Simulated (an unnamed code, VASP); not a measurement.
# Cross-check of SiNi between VASP and the unnamed code

Aim: how closely do two programs agree when they are given the same cell, functional and k mesh?

Method: plane waves, with VASP 6.6.1 beside it; relaxation of cell and atoms at PBE, in the unnamed code.

### Step 1. The starting structure

Symmetry: Pmmn, No. 59, orthorhombic system. Conventional cell: a = 3.027 Å, b = 3.273 Å, c = 4.698 Å, α = 90.00°, β = 90.00°, γ = 90.00°. Si has 6 Ni at 2.34 to 2.40 Å nearest. Nearest to Ni lie 6 Si at 2.34 to 2.40 Å. Farther neighbours are not listed.

Coordinates:

```xyz
4
Lattice="3.0266 0.0000 0.0000 0.0000 3.2735 0.0000 0.0000 0.0000 4.6978" Properties=species:S:1:pos:R:3 pbc="T T T"
Si    1.5133    1.6367    3.9569
Si    0.0000    0.0000    0.7408
Ni    1.5133    1.6367    1.6171
Ni    0.0000    0.0000    3.0807
```

### Step 2. VASP: relaxation of cell and atoms, PBE

The relaxed volume is the usual yardstick between codes: its relative difference is about their pressure difference at one cell divided by the bulk modulus.

Lines of VASP's logs that name or quote its potential files are left out.

INCAR reads:

```
SYSTEM = SiNi
PREC = Accurate
ENCUT = 520
EDIFF = 1E-06
NELM = 100
ISMEAR = -1
SIGMA = 0.05
LREAL = .FALSE.
ALGO = Normal
GGA = PE
NBANDS = 24
ISPIN = 2
MAGMOM = 0 0 1 1
LASPH = .TRUE.
LMAXMIX = 4
LORBIT = 11
LWAVE = .FALSE.
LCHARG = .FALSE.
KPAR = 2
IBRION = 2
NSW = 60
ISIF = 3
EDIFFG = -0.01
```

POSCAR reads:

```
SiNi
1.0
    3.0266200000      0.0000000000      0.0000000000
    0.0000000000      3.2735000000      0.0000000000
    0.0000000000      0.0000000000      4.6977600000
Si Ni
2 2
Direct
    0.5000000000      0.5000000000      0.8423000000
    0.0000000000      0.0000000000      0.1577000000
    0.5000000000      0.5000000000      0.3442200000
    0.0000000000      0.0000000000      0.6557800000
```

KPOINTS reads:

```
Automatic mesh
0
Gamma
9 8 6
0 0 0
```

Potentials, in the order of the species: Si and Ni (PBE family, release 64).

Run with:

```
$ mpirun -np 2 vasp_std
```

Numbers of over 12 decimals in the logs are rounded to 6 here.

Log:

```text
[banner, memory and clock lines left out]
running    2 mpi-ranks, on    1 nodes
 distrk:  each k-point on    1 cores,    2 groups
 distr:  one band on    1 cores,    1 groups

 POSCAR found type information on POSCAR SiNi
 POSCAR found :  2 types and       4 ions
 LDA part: xc-table for (Slater+PW92), standard interpolation
 POSCAR, INCAR and KPOINTS ok, starting setup
 FFT: planning ... GRIDC
 FFT: planning ... GRID_SOFT
 FFT: planning ... GRID
 WAVECAR not read
 entering main loop
       N       E                     dE             d eps       ncg     rms          rms(c)
DAV:   1     0.140052443845E+03    0.14005E+03   -0.12125E+04  9632   0.137E+03
DAV:   2    -0.186078484626E+02   -0.15866E+03   -0.14777E+03  9840   0.269E+02
DAV:   3    -0.265979335033E+02   -0.79901E+01   -0.78055E+01 12072   0.702E+01
DAV:   4    -0.267556864246E+02   -0.15775E+00   -0.15762E+00 10896   0.895E+00
DAV:   5    -0.267603863992E+02   -0.47000E-02   -0.46996E-02 12232   0.163E+00    0.207E+01
DAV:   6    -0.320260536191E+02   -0.52657E+01   -0.48173E+01 11504   0.130E+02    0.267E+01
DAV:   7    -0.236556087887E+02    0.83704E+01   -0.19072E+01 11456   0.832E+01    0.372E+00
DAV:   8    -0.236546249790E+02    0.98381E-03   -0.14228E+00 14504   0.123E+01    0.236E+00
DAV:   9    -0.236169425207E+02    0.37682E-01   -0.15013E-01 13232   0.540E+00    0.508E-01
DAV:  10    -0.236165816431E+02    0.36088E-03   -0.44500E-03 13912   0.717E-01    0.318E-01
DAV:  11    -0.236163027682E+02    0.27887E-03   -0.32345E-04 13184   0.153E-01    0.183E-01
DAV:  12    -0.236161956657E+02    0.10710E-03   -0.23198E-04 13432   0.254E-01    0.418E-02
DAV:  13    -0.236161920511E+02    0.36145E-05   -0.22830E-05 12984   0.484E-02    0.220E-02
DAV:  14    -0.236161887667E+02    0.32844E-05   -0.18365E-06  8616   0.207E-02    0.975E-03
DAV:  15    -0.236161873495E+02    0.14172E-05   -0.18011E-06  7744   0.143E-02    0.122E-03
DAV:  16    -0.236161873451E+02    0.44083E-08   -0.66520E-07  5856   0.744E-03
   1 F= -.23616187E+02 E0= -.23611080E+02  d E =-.236162E+02  mag=    -0.0000
[... from here on, the cycles between the ionic steps are left out ...]
   2 F= -.23618700E+02 E0= -.23613743E+02  d E =-.251289E-02  mag=    -0.0000
   3 F= -.23619188E+02 E0= -.23614187E+02  d E =-.300071E-02  mag=    -0.0000
   4 F= -.23620421E+02 E0= -.23615702E+02  d E =-.123257E-02  mag=     0.0000
   5 F= -.23620481E+02 E0= -.23615882E+02  d E =-.129340E-02  mag=    -0.0000
   6 F= -.23621339E+02 E0= -.23616969E+02  d E =-.857760E-03  mag=     0.0000
   7 F= -.23621629E+02 E0= -.23617367E+02  d E =-.114719E-02  mag=     0.0000
   8 F= -.23621637E+02 E0= -.23617362E+02  d E =-.115537E-02  mag=     0.0000
   9 F= -.23621758E+02 E0= -.23617472E+02  d E =-.120760E-03  mag=    -0.0000
 trial-energy change:   -0.000121  1 .order   -0.000125   -0.000397    0.000147
 step:   0.9018(harm=  0.9018)  dis= 0.00187  next Energy=   -23.621782 (dE=-0.145E-03)
 bond charge predicted
       N       E                     dE             d eps       ncg     rms          rms(c)
DAV:   1    -0.236219205683E+02   -0.16325E-03   -0.54114E-03 11800   0.625E-01    0.112E-01
DAV:   2    -0.236221238961E+02   -0.20333E-03   -0.22006E-03 11496   0.825E-01    0.149E-01
DAV:   3    -0.236217869667E+02    0.33693E-03   -0.87690E-04 11488   0.551E-01    0.187E-02
DAV:   4    -0.236217843361E+02    0.26306E-05   -0.25728E-05 10864   0.363E-02    0.573E-03
DAV:   5    -0.236217839959E+02    0.34022E-06   -0.10798E-06  6560   0.167E-02
  10 F= -.23621784E+02 E0= -.23617501E+02  d E =-.147181E-03  mag=    -0.0000
 curvature:  -0.47 expect dE=-0.132E-04 dE for cont linesearch -0.172E-07
 trial: gam= 0.07832 g(F)=  0.751E-05 g(S)=  0.204E-04 ort = 0.350E-05 (trialstep = 0.117E+01)
 search vector abs. value=  0.305E-04
 reached required accuracy - stopping structural energy minimisation
```

Parts of OUTCAR (step 2):

```text
ion  position               nearest neighbor table
   1  0.500  0.500  0.842-   3 2.34   3 2.36   4 2.40   4 2.40   4 2.40   4 2.40   2 2.68   2 2.68
                             2 2.68   2 2.68
   2  0.000  0.000  0.158-   4 2.34   4 2.36   3 2.40   3 2.40   3 2.40   3 2.40   1 2.68   1 2.68
                             1 2.68   1 2.68
   3  0.500  0.500  0.344-   1 2.34   1 2.36   2 2.40   2 2.40   2 2.40   2 2.40   4 2.67   4 2.67
                             4 2.67   4 2.67
   4  0.000  0.000  0.656-   2 2.34   2 2.36   1 2.40   1 2.40   1 2.40   1 2.40   3 2.67   3 2.67
                             3 2.67   3 2.67

  LATTYP: Found a simple orthorhombic cell.
 ALAT       =     3.0266200000
 B/A-ratio  =     1.0815695396
 C/A-ratio  =     1.5521472798

 Subroutine GETGRP returns: Found  8 space group operations
 (whereof  4 operations were pure point group operations)

The static configuration has the point symmetry C_2v.
 The point group associated with its full space group is D_2h.

 Found    100 irreducible k-points:

   k-points           NKPTS =    100   k-points in BZ     NKDIM =    100   number of bands    NBANDS=     24

   dimension x,y,z NGX =    24 NGY =   24 NGZ =   36
   dimension x,y,z NGXF=    48 NGYF=   48 NGZF=   72

   ENCUT  =  520.0 eV  38.22 Ry    6.18 a.u.   5.63  6.09  8.73*2*pi/ulx,y,z

   NELECT =      28.0000    total number of electrons

 k-points in reciprocal lattice and weights: Automatic mesh
   0.00000000  0.00000000  0.00000000       0.002
   0.11111111  0.00000000  0.00000000       0.005
   0.22222222  0.00000000  0.00000000       0.005
   0.33333333  0.00000000  0.00000000       0.005
   0.44444444  0.00000000  0.00000000       0.005
   0.00000000  0.12500000  0.00000000       0.005
   0.11111111  0.12500000  0.00000000       0.009
   0.22222222  0.12500000  0.00000000       0.009
   0.33333333  0.12500000  0.00000000       0.009
[...]
0.33333333  0.50000000  0.50000000       0.005
   0.44444444  0.50000000  0.50000000       0.005

 average (electrostatic) potential at core
       1 -78.9382       2 -78.9382       3 -80.9411       4 -80.9411

 E-fermi :  11.1864

 spin component 1
 k-point     1 :       0.0000    0.0000    0.0000
  band No.  band energies     occupation
    ...
     10       8.6029      1.00000
     11       8.9342      1.00000
     12       9.2376      1.00000
     13       9.2388      1.00000
     14       9.8938      1.00000
     15      12.2733      0.00000
     16      13.8241      0.00000
     17      16.2436      0.00000
     18      16.5462      0.00000
     19      18.1421      0.00000
    ...

 k-point     2 :       0.1111    0.0000    0.0000
  band No.  band energies     occupation
    ...
     11       8.8067      1.00000
     12       9.0188      1.00000
     13       9.2045      1.00000
     14      10.5011      1.00000
     15      11.1537      0.65782
     16      13.9997      0.00000
     17      16.4024      0.00000
     18      16.9861      0.00000
     19      17.5801      0.00000
     20      18.6789      0.00000
    ...

 k-point     3 :       0.2222    0.0000    0.0000
  band No.  band energies     occupation
    ...
     10       8.3196      1.00000
     11       8.9182      1.00000
     12       8.9583      1.00000
     13       9.3175      1.00000
     14      10.1503      1.00000
     15      11.4558      0.00456
     16      14.3789      0.00000
     17      15.1487      0.00000
     18      16.0744      0.00000
     19      16.7716      0.00000
    ...

 k-point     4 :       0.3333    0.0000    0.0000
  band No.  band energies     occupation
    ...
     10       8.5364      1.00000
     11       8.6887      1.00000
     12       8.9558      1.00000
     13       9.5010      1.00000
     14       9.8372      1.00000
     15      12.5600      0.00000
     16      13.6865      0.00000
     17      14.0176      0.00000
     18      15.4486      0.00000
     19      16.6068      0.00000
    ...

 k-point     5 :       0.4444    0.0000    0.0000
  band No.  band energies     occupation
    ...
     10       8.6591      1.00000
     11       8.7299      1.00000
     12       8.7997      1.00000
     13       9.5969      1.00000
     14       9.6633      1.00000
     15      12.9305      0.00000
     16      13.0458      0.00000
     17      13.8346      0.00000
     18      15.2809      0.00000
     19      16.4384      0.00000
    ...

 k-point     6 :       0.0000    0.1250    0.0000
  band No.  band energies     occupation
    ...
     10       8.8106      1.00000
     11       9.0118      1.00000
     12       9.0821      1.00000
     13       9.1897      1.00000
     14       9.5672      1.00000
     15      12.6171      0.00000
     16      14.9027      0.00000
     17      15.2199      0.00000
     18      16.7069      0.00000
     19      16.9676      0.00000
    ...

  Total       -0.0096962     -0.0092449     -0.0388809      0.0000000      0.0000000      0.0000000
  in kB       -0.3316024     -0.3161677     -1.3297025      0.0000000      0.0000000      0.0000000
  external PRESSURE =      -0.6591575 kB  Pullay stress =       0.0000000 kB

  energy-cutoff  :      520.00
  volume of cell :       46.85
      direct lattice vectors                 reciprocal lattice vectors
     2.994799444  0.000000000  0.000000000     0.333912176  0.000000000  0.000000000
     0.000000000  3.320117212  0.000000000     0.000000000  0.301194186  0.000000000
     0.000000000  0.000000000  4.711636862     0.000000000  0.000000000  0.212240465

 POSITION                                       TOTAL-FORCE (eV/Angst)
 -----------------------------------------------------------------------------------
      1.49740      1.66006      3.97031         0.000000      0.000000     -0.005503
      0.00000      0.00000      0.74133         0.000000      0.000000      0.005503
      1.49740      1.66006      1.61182         0.000000      0.000000      0.006896
      0.00000      0.00000      3.09981         0.000000      0.000000     -0.006896
 -----------------------------------------------------------------------------------
    total drift:                                0.000000     -0.000000      0.000000

  FREE ENERGIE OF THE ION-ELECTRON SYSTEM (eV)
  ---------------------------------------------------
  free  energy   TOTEN  =       -23.6217839959 eV

  energy  without entropy=      -23.6132188339  energy(sigma->0) =      -23.61750141

 reached required accuracy - stopping structural energy minimisation

 total charge
# of ion       s       p       d       tot
------------------------------------------
    1        0.750   0.848   0.000   1.598
    2        0.750   0.848   0.000   1.598
    3        0.470   0.588   8.458   9.515
    4        0.470   0.588   8.458   9.515
--------------------------------------------------
tot          2.439   2.871  16.915  22.226

 magnetization (x)
# of ion       s       p       d       tot
------------------------------------------
    1        0.000   0.000   0.000   0.000
    2        0.000   0.000   0.000   0.000
    3       -0.000   0.000  -0.000  -0.000
    4       -0.000   0.000  -0.000  -0.000
--------------------------------------------------
tot         -0.000   0.000  -0.000  -0.000

[... 1 further part left out ...]
```

CONTCAR:

```
SiNi
   1.00000000000000
     2.9947994438993684    0.0000000000000000    0.0000000000000000
     0.0000000000000000    3.3201172116896753    0.0000000000000000
     0.0000000000000000    0.0000000000000000    4.7116368623272509
  Si              Ni
     2     2
Direct
     0.5000000000000000    0.5000000000000000    0.8426599459056712
     0.0000000000000000    0.0000000000000000    0.1573400540943289
     0.5000000000000000    0.5000000000000000    0.3420939414999826
     0.0000000000000000    0.0000000000000000    0.6579060585000175
```

The moments of the start collapse, so the state is non-magnetic; other starts or orders were not tried. The run keeps the 8 symmetry operations of its start, so it cannot find a distortion of lower symmetry.

(Part 1 of 2 ends here.)

[Lines on the potential files, build, host, timing and source positions are cut from VASP's logs without a mark.]

[Logs are printed without paths, hosts, clocks, repeated set-up lines and the standing remarks that a program may print on its own settings, such as how far it seeks lower states.]

[Hosts, paths, dates, database ids (printed as entryN), source tags and the programs' standing remarks are cut or masked in the printed files.]
